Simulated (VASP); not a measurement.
# VF3 (R-3c) in VASP: further runs

VF3 is run at these levels: r2SCAN+U; tasks: single point.

All numbers are computed with VASP 6.6.1; they aren't measurements. Logs are shortened: lines on timing, memory, paths and dates and some standing lists are left out, and cuts for length are marked.

## (1) The cell of the first run

The structure is trigonal, space group R-3c (No. 167). Conventional cell: a = 5.137 Å, b = 5.137 Å, c = 13.356 Å, α = 90.00°, β = 90.00°, γ = 120.00°. V (site symmetry -3) has 6 F at 1.92 Å within 2.6 Å. Within 2.6 Å of F (site symmetry 2) lie 2 V at 1.92 Å.

## (2) Single point, r2SCAN+U, collinear spin, antiferromagnetic start

POSCAR reads:

```
VF3
1.0
    2.5682764000      1.4827920000      4.4520733500
   -2.5682764000      1.4827920000      4.4520733500
    0.0000000000     -2.9655939300      4.4520733500
V F
2 6
Direct
    0.0000000000      0.0000000000      0.0000000000
    0.5000000000      0.5000000000      0.5000000000
    0.6501000000      0.8499000000      0.2500000000
    0.2500000000      0.6501000000      0.8499000000
    0.8499000000      0.2500000000      0.6501000000
    0.3499000000      0.1501000000      0.7500000000
    0.7500000000      0.3499000000      0.1501000000
    0.1501000000      0.7500000000      0.3499000000
```

INCAR.step1 reads:

```
  PREC = Accurate
  ENCUT = 520
  ISMEAR = -1
  SIGMA = 0.01
  LREAL = False
  LASPH = True
  NELM = 150
  ISPIN = 2
  MAGMOM = 1.6 -1.6 0 0 0 0 0 0
  LMAXMIX = 4
  LDAU = True
  LDAUTYPE = 2
  LDAUL = 2 -1
  LDAUU = 6.32 0
  LDAUJ = 0 0
  NBANDS = 48
  GGA = PE
  ALGO = Normal
  EDIFF = 1E-4
  LWAVE = True
  LCHARG = False
```

INCAR.step2 reads:

```
  PREC = Accurate
  ENCUT = 520
  EDIFF = 1E-6
  ISMEAR = -1
  SIGMA = 0.01
  LREAL = False
  LASPH = True
  NELM = 150
  ALGO = Normal
  ISIF = 2
  LWAVE = False
  LCHARG = False
  ISPIN = 2
  MAGMOM = 1.6 -1.6 0 0 0 0 0 0
  LORBIT = 11
  LMAXMIX = 4
  LDAU = True
  LDAUTYPE = 2
  LDAUL = 2 -1
  LDAUU = 6.32 0
  LDAUJ = 0 0
  LDAUPRINT = 1
  METAGGA = R2SCAN
  LMIXTAU = True
  NBANDS = 48
  ISTART = 1
```

KPOINTS reads:

```
Automatic mesh
0
Gamma
  4 4 4
```

Potentials or basis: VASP PAW PBE potentials, release 64 (V_sv, F).

On the command line:

```bash
cat potpaw_PBE.64/V_sv/POTCAR potpaw_PBE.64/F/POTCAR > POTCAR
cp INCAR.step1 INCAR
mpirun -np 1 vasp_std > vasp.out
cp INCAR.step2 INCAR
mpirun -np 1 vasp_std > vasp.out
```

OUTCAR:

```text
PREC = Accurate
   ENCUT = 520
   EDIFF = 1E-6
   ISMEAR = -1
   LREAL = False
   LASPH = True
   NELM = 150
   ISIF = 2
   ISPIN = 2
   LORBIT = 11
   METAGGA = R2SCAN
   ISTART = 1

 ion  position               nearest neighbor table
   1  0.000  0.000  0.000-   3 1.92   6 1.92   4 1.92   7 1.92   5 1.92   8 1.92
   2  0.500  0.500  0.500-   3 1.92   6 1.92   5 1.92   8 1.92   7 1.92   4 1.92
   3  0.650  0.850  0.250-   1 1.92   2 1.92
   4  0.250  0.650  0.850-   1 1.92   2 1.92
   5  0.850  0.250  0.650-   2 1.92   1 1.92
   6  0.350  0.150  0.750-   1 1.92   2 1.92
   7  0.750  0.350  0.150-   1 1.92   2 1.92
   8  0.150  0.750  0.350-   2 1.92   1 1.92

  LATTYP: Found a trigonal (rhomboedric) cell.
 ALAT       =     5.3493619148
 COS(alpha) =     0.5389908397

  Lattice vectors:

 A1 = (   2.5682764000,   1.4827920000,   4.4520733500)
 A2 = (  -2.5682764000,   1.4827920000,   4.4520733500)
 A3 = (   0.0000000000,  -2.9655939300,   4.4520733500)

Analysis of symmetry for initial positions (statically):
=====================================================================
 Subroutine PRICEL returns:
 Original cell was already a primitive cell.

 Routine SETGRP: Setting up the symmetry group for a
 trigonal (rhombohedral) supercell.

 Subroutine GETGRP returns: Found 12 space group operations
 (whereof  6 operations were pure point group operations)
 out of a pool of 12 trial point group operations.

The static configuration has the point symmetry S_6 .
 The point group associated with its full space group is D_3d.

Analysis of symmetry for dynamics (positions and initial velocities):
=====================================================================
 Subroutine PRICEL returns:
 Original cell was already a primitive cell.

 Routine SETGRP: Setting up the symmetry group for a
 trigonal (rhombohedral) supercell.

 Subroutine GETGRP returns: Found 12 space group operations
 (whereof  6 operations were pure point group operations)
 out of a pool of 12 trial point group operations.

The dynamic configuration has the point symmetry S_6 .
 The point group associated with its full space group is D_3d.

Analysis of structural, dynamic, and magnetic symmetry:
=====================================================================
 Subroutine PRICEL returns:
 Original cell was already a primitive cell.

 Routine SETGRP: Setting up the symmetry group for a
[... 219 lines left out ...]
  ---------------------------------------------------
  ext. energy  EPLUGINS =         0.00000000
  ---------------------------------------------------
  free energy    TOTEN  =       -67.42034444 eV

  energy without entropy =      -67.42034444  energy(sigma->0) =      -67.42034444

 E-fermi :  -0.5266     XC(G=0): -10.1059

 val. band max:       -0.7959650065   @ k =   0.5000   0.5000   0.0000
 cond. band min:       4.5564703902   @ k =   0.0000   0.0000   0.0000
 fundamental gap:      5.3524353967
 Fermi energy:        -0.5266235532

 spin component 1

 k-point     1 :       0.0000    0.0000    0.0000
  band No.  band energies     occupation
      1     -66.9071      1.00000
      2     -64.6124      1.00000
      3     -39.7785      1.00000
      4     -39.6643      1.00000
      5     -39.6643      1.00000
      6     -37.9554      1.00000
[... 626 lines left out ...]
     45      14.4453      0.00000
     46      14.6185      0.00000
 Fermi energy:        -0.5266235532

 spin component 2

 k-point     1 :       0.0000    0.0000    0.0000
  band No.  band energies     occupation
      1     -66.9071      1.00000
      2     -64.6124      1.00000
      3     -39.7785      1.00000
      4     -39.6643      1.00000
      5     -39.6643      1.00000
      6     -37.9554      1.00000
[... 626 lines left out ...]
     45      14.4453      0.00000
     46      14.6185      0.00000
 [bands above 46 left out]

------------------------ aborting loop because EDIFF is reached ----------------------------------------

  FORCE on cell =-STRESS in cart. coord.  units (eV):
  Direction    XX          YY          ZZ          XY          YZ          ZX
  --------------------------------------------------------------------------------------
  -------------------------------------------------------------------------------------
  Total        7.7776203      7.7776228      7.5802781      0.0000000     -0.0000056      0.0000000
  in kB      122.4956854    122.4957249    119.3875920      0.0000000     -0.0000888      0.0000000
  external PRESSURE =     121.4596674 kB  Pullay stress =       0.0000000 kB

 VOLUME and BASIS-vectors are now :
 -----------------------------------------------------------------------------
  energy-cutoff  :      520.00
  volume of cell :      101.73
      direct lattice vectors                 reciprocal lattice vectors
     2.568276400  1.482792000  4.452073350     0.194683096  0.112400320  0.074871566
    -2.568276400  1.482792000  4.452073350    -0.194683096  0.112400320  0.074871566
     0.000000000 -2.965593930  4.452073350     0.000000000 -0.224800639  0.074871316

 POSITION                                       TOTAL-FORCE (eV/Angst)
 -----------------------------------------------------------------------------------
      0.00000      0.00000      0.00000         0.000000     -0.000000     -0.000000
      0.00000     -0.00000      6.67811         0.000000     -0.000000     -0.000000
     -0.51314      1.48279      7.79113        -0.539058     -0.000000      0.000000
     -1.02757     -1.18580      7.79113         0.269529     -0.466838     -0.000000
      1.54071     -0.29701      7.79113         0.269529      0.466838     -0.000000
      0.51314     -1.48280      5.56509         0.539058     -0.000000      0.000000
      1.02757      1.18579      5.56509        -0.269529      0.466838     -0.000000
     -1.54071      0.29700      5.56509        -0.269529     -0.466838     -0.000000
 -----------------------------------------------------------------------------------
    total drift:                               -0.000000      0.000000      0.000000

  FREE ENERGIE OF THE ION-ELECTRON SYSTEM (eV)
  ---------------------------------------------------
  free  energy   TOTEN  =       -67.4203444390 eV

  energy  without entropy=      -67.4203444390  energy(sigma->0) =      -67.42034444

 total charge

# of ion       s       p       d       tot
------------------------------------------
    1        2.205   6.234   2.705  11.143
    2        2.205   6.234   2.705  11.143
    3        1.741   4.447   0.000   6.188
    4        1.741   4.447   0.000   6.188
    5        1.741   4.447   0.000   6.188
    6        1.741   4.447   0.000   6.188
    7        1.741   4.447   0.000   6.188
    8        1.741   4.447   0.000   6.188
--------------------------------------------------
tot         14.856  39.149   5.409  59.414

 magnetization (x)

# of ion       s       p       d       tot
------------------------------------------
    1        0.012   0.012   1.892   1.916
    2       -0.012  -0.012  -1.892  -1.916
    3        0.000   0.000   0.000   0.000
    4        0.000   0.000   0.000   0.000
    5        0.000   0.000   0.000   0.000
    6        0.000   0.000   0.000   0.000
    7        0.000   0.000   0.000   0.000
    8        0.000   0.000   0.000   0.000
--------------------------------------------------
tot          0.000   0.000   0.000   0.000
```

OUTCAR.step1:

```text
PREC = Accurate
   ENCUT = 520
   ISMEAR = -1
   LREAL = False
   LASPH = True
   NELM = 150
[... 1533 lines left out ...]
      0.51314     -1.48280      5.56509         0.595697      0.000000      0.000000
      1.02757      1.18579      5.56509        -0.297849      0.515889     -0.000000
     -1.54071      0.29700      5.56509        -0.297849     -0.515889     -0.000000
 -----------------------------------------------------------------------------------
    total drift:                               -0.000000      0.000000      0.000000

  FREE ENERGIE OF THE ION-ELECTRON SYSTEM (eV)
  ---------------------------------------------------
  free  energy   TOTEN  =       -45.6125483809 eV

  energy  without entropy=      -45.6125483809  energy(sigma->0) =      -45.61254838
```

OSZICAR.step1:

```text
N       E                     dE             d eps       ncg     rms          rms(c)
DAV:   1     0.833523413830E+03    0.83352E+03   -0.38526E+04  2512   0.149E+03
DAV:   2     0.122426412460E+02   -0.82128E+03   -0.78896E+03  2800   0.456E+02
DAV:   3    -0.475500434847E+02   -0.59793E+02   -0.59327E+02  2848   0.136E+02
DAV:   4    -0.482645333971E+02   -0.71449E+00   -0.71258E+00  2768   0.164E+01
DAV:   5    -0.482720638636E+02   -0.75305E-02   -0.75288E-02  2856   0.171E+00    0.342E+01
DAV:   6    -0.418064494719E+02    0.64656E+01   -0.42522E+01  2728   0.466E+01    0.130E+01
DAV:   7    -0.428787485266E+02   -0.10723E+01   -0.48535E+00  2672   0.131E+01    0.133E+01
DAV:   8    -0.447074460595E+02   -0.18287E+01   -0.77150E-01  2792   0.567E+00    0.909E+00
DAV:   9    -0.453641651333E+02   -0.65672E+00   -0.10572E+00  2576   0.649E+00    0.261E+00
DAV:  10    -0.455400281698E+02   -0.17586E+00   -0.19887E-01  2712   0.253E+00    0.176E+00
DAV:  11    -0.455838737476E+02   -0.43846E-01   -0.35530E-02  2736   0.944E-01    0.819E-01
DAV:  12    -0.456037161480E+02   -0.19842E-01   -0.42575E-02  2688   0.881E-01    0.441E-01
DAV:  13    -0.456102356538E+02   -0.65195E-02   -0.16008E-02  2688   0.608E-01    0.207E-01
DAV:  14    -0.456116160880E+02   -0.13804E-02   -0.48382E-03  3032   0.257E-01    0.129E-01
DAV:  15    -0.456123828399E+02   -0.76675E-03   -0.45322E-03  2592   0.229E-01    0.679E-02
DAV:  16    -0.456125022693E+02   -0.11943E-03   -0.65487E-04  2096   0.930E-02    0.311E-02
DAV:  17    -0.456125483809E+02   -0.46112E-04   -0.74104E-05  1344   0.464E-02
   1 F= -.45612548E+02 E0= -.45612548E+02  d E =-.748829E-15  mag=     0.0000
```

Run time: 4.5 min. Hardware: 1 thread of Intel Xeon 6975P-C (Granite Rapids), shared host; peak memory 0.35 GiB.

What came out:

```
Free energy                                           : -67.4203 eV
Pressure                                              : 12.1 GPa
Largest force                                         : 0.539 eV/Å
Band gap on the k mesh                                : 5.35 eV (least direct gap 5.54 eV)
Net moment                                            : 0.00 μB per cell
Site moments                                          : V +1.92, -1.92; F +0.00 μB
Valence electrons inside the program's atomic spheres : V 11.14; F 6.19
```

Forces in eV/Å, atoms in the order of the input:
```
V    0.000  0.000  0.000
V    0.000  0.000  0.000
F   -0.539  0.000  0.000
F    0.270 -0.467  0.000
F    0.270  0.467  0.000
F    0.539  0.000  0.000
F   -0.270  0.467  0.000
F   -0.270 -0.467  0.000
```

Levels at points of the mesh, in eV from the valence-band top:
Spin up:
```
           k point  band 30  band 31  band 32  band 33  band 34  band 35  band 36  band 37  band 38  band 39
(0.00, 0.00, 0.00)    -1.63    -1.36    -1.36    -0.53    -0.53     5.35     6.63     6.63     7.17     8.05
(0.50, 0.00, 0.00)    -1.60    -1.53    -1.51    -0.32    -0.08     5.60     6.92     7.35     7.44     8.19
(0.50, 0.50, 0.00)    -1.71    -1.70    -1.39    -0.35     0.00     5.54     6.65     6.89     7.20     8.25
(0.50, 0.50, 0.50)    -1.65    -1.59    -1.59    -0.15    -0.15     5.60     6.92     7.40     7.40     8.28
```
Spin down:
```csv
k point,band 30,band 31,band 32,band 33,band 34,band 35,band 36,band 37,band 38,band 39
"(0.00, 0.00, 0.00)",-1.63,-1.36,-1.36,-0.53,-0.53,5.35,6.63,6.63,7.17,8.05
"(0.50, 0.00, 0.00)",-1.60,-1.53,-1.51,-0.32,-0.08,5.60,6.92,7.35,7.44,8.19
"(0.50, 0.50, 0.00)",-1.71,-1.70,-1.39,-0.35,0.00,5.54,6.65,6.89,7.20,8.25
"(0.50, 0.50, 0.50)",-1.65,-1.59,-1.59,-0.15,-0.15,5.60,6.92,7.40,7.40,8.28
```

Eigenvalues of the final occupation matrices:
| site | spin | trace | eigenvalues |
| --- | --- | --- | --- |
| site 1 d | 1 | 2.31 | 0.05 0.17 0.17 0.96 0.96 |
| site 1 d | 2 | 0.42 | 0.03 0.03 0.04 0.15 0.15 |
| site 2 d | 1 | 0.42 | 0.03 0.03 0.04 0.15 0.15 |
| site 2 d | 2 | 2.31 | 0.05 0.17 0.17 0.96 0.96 |

Caveat: the cell stands under pressure; the PAW data sets were made with another functional, which shifts forces and pressure a little. A k mesh can miss the band edges.

## (3) Single point, r2SCAN+U, collinear spin, antiferromagnetic start

POSCAR is that of step 2.

INCAR.step1 reads:

```
PREC = Accurate ; ENCUT = 520
ISMEAR = -1 ; SIGMA = 0.1
LREAL = False ; LASPH = True
NELM = 150 ; ISPIN = 2
MAGMOM = 1.6 -1.6 0 0 0 0 0 0 ; LMAXMIX = 4
LDAU = True ; LDAUTYPE = 2
LDAUL = 2 -1 ; LDAUU = 6.32 0
LDAUJ = 0 0 ; NBANDS = 48
GGA = PE ; ALGO = Normal
EDIFF = 1E-4 ; LWAVE = True
LCHARG = False
```

INCAR.step2 reads:

```
PREC = Accurate ; ENCUT = 520
EDIFF = 1E-6 ; ISMEAR = -1
SIGMA = 0.1 ; LREAL = False
LASPH = True ; NELM = 150
ALGO = Normal ; ISIF = 2
LWAVE = False ; LCHARG = True
ISPIN = 2 ; MAGMOM = 1.6 -1.6 0 0 0 0 0 0
LORBIT = 11 ; LMAXMIX = 4
LDAU = True ; LDAUTYPE = 2
LDAUL = 2 -1 ; LDAUU = 6.32 0
LDAUJ = 0 0 ; LDAUPRINT = 1
METAGGA = R2SCAN ; LMIXTAU = True
LELF = True ; LVHAR = True
NBANDS = 48 ; ISTART = 1
```

KPOINTS is that of step 2.

Potentials or basis: VASP PAW PBE potentials, release 64 (V_sv, F).

On the command line:

```bash
cat potpaw_PBE.64/V_sv/POTCAR potpaw_PBE.64/F/POTCAR > POTCAR
cp INCAR.step1 INCAR
mpirun -np 1 vasp_std > vasp.out
cp INCAR.step2 INCAR
mpirun -np 1 vasp_std > vasp.out
```

It took 4.3 min on 1 thread of Intel Xeon 6975P-C (Granite Rapids), shared host; peak memory 0.35 GiB.

The run converged. Its results:

```yaml
Free_energy: -67.4203 eV
Pressure: 12.1 GPa
Largest_force: 0.539 eV/Å
Band_gap_on_the_k_mesh: 5.35 eV (least direct gap 5.54 eV)
Net_moment: 0.00 μB per cell
Site_moments: V +1.92, -1.92; F +0.00 μB
Valence_electrons_inside_the_program's_atomic_spheres: V 11.14; F 6.19
```

Forces in eV/Å, atoms in the order of the input:
```
V    0.000  0.000  0.000
V    0.000  0.000  0.000
F   -0.539  0.000  0.000
F    0.270 -0.467  0.000
F    0.270  0.467  0.000
F    0.539  0.000  0.000
F   -0.270  0.467  0.000
F   -0.270 -0.467  0.000
```

Stress tensor (GPa, compression positive):
```
12.25  0.00  0.00
 0.00 12.25  0.00
 0.00  0.00 11.94
```

Levels at points of the mesh, in eV from the valence-band top:
Spin up:
| k point | band 32 | band 33 | band 34 | band 35 | band 36 | band 37 |
| --- | --- | --- | --- | --- | --- | --- |
| (0.00, 0.00, 0.00) | -1.36 | -0.53 | -0.53 | 5.35 | 6.63 | 6.63 |
| (0.50, 0.00, 0.00) | -1.51 | -0.32 | -0.08 | 5.60 | 6.92 | 7.35 |
| (0.50, 0.50, 0.00) | -1.39 | -0.35 | 0.00 | 5.54 | 6.65 | 6.89 |
| (0.50, 0.50, 0.50) | -1.59 | -0.15 | -0.15 | 5.60 | 6.92 | 7.40 |
Spin down:
```
           k point  band 32  band 33  band 34  band 35  band 36  band 37
(0.00, 0.00, 0.00)    -1.36    -0.53    -0.53     5.35     6.63     6.63
(0.50, 0.00, 0.00)    -1.51    -0.32    -0.08     5.60     6.92     7.35
(0.50, 0.50, 0.00)    -1.39    -0.35     0.00     5.54     6.65     6.89
(0.50, 0.50, 0.50)    -1.59    -0.15    -0.15     5.60     6.92     7.40
```

Eigenvalues of the final occupation matrices:
| site | spin | trace | eigenvalues |
| --- | --- | --- | --- |
| site 1 d | 1 | 2.31 | 0.05 0.17 0.17 0.96 0.96 |
| site 1 d | 2 | 0.42 | 0.03 0.03 0.04 0.15 0.15 |
| site 2 d | 1 | 0.42 | 0.03 0.03 0.04 0.15 0.15 |
| site 2 d | 2 | 2.31 | 0.05 0.17 0.17 0.96 0.96 |

Caveat: the cell stands under pressure; the PAW data sets were made with another functional, which shifts forces and pressure a little. A k mesh can miss the band edges.
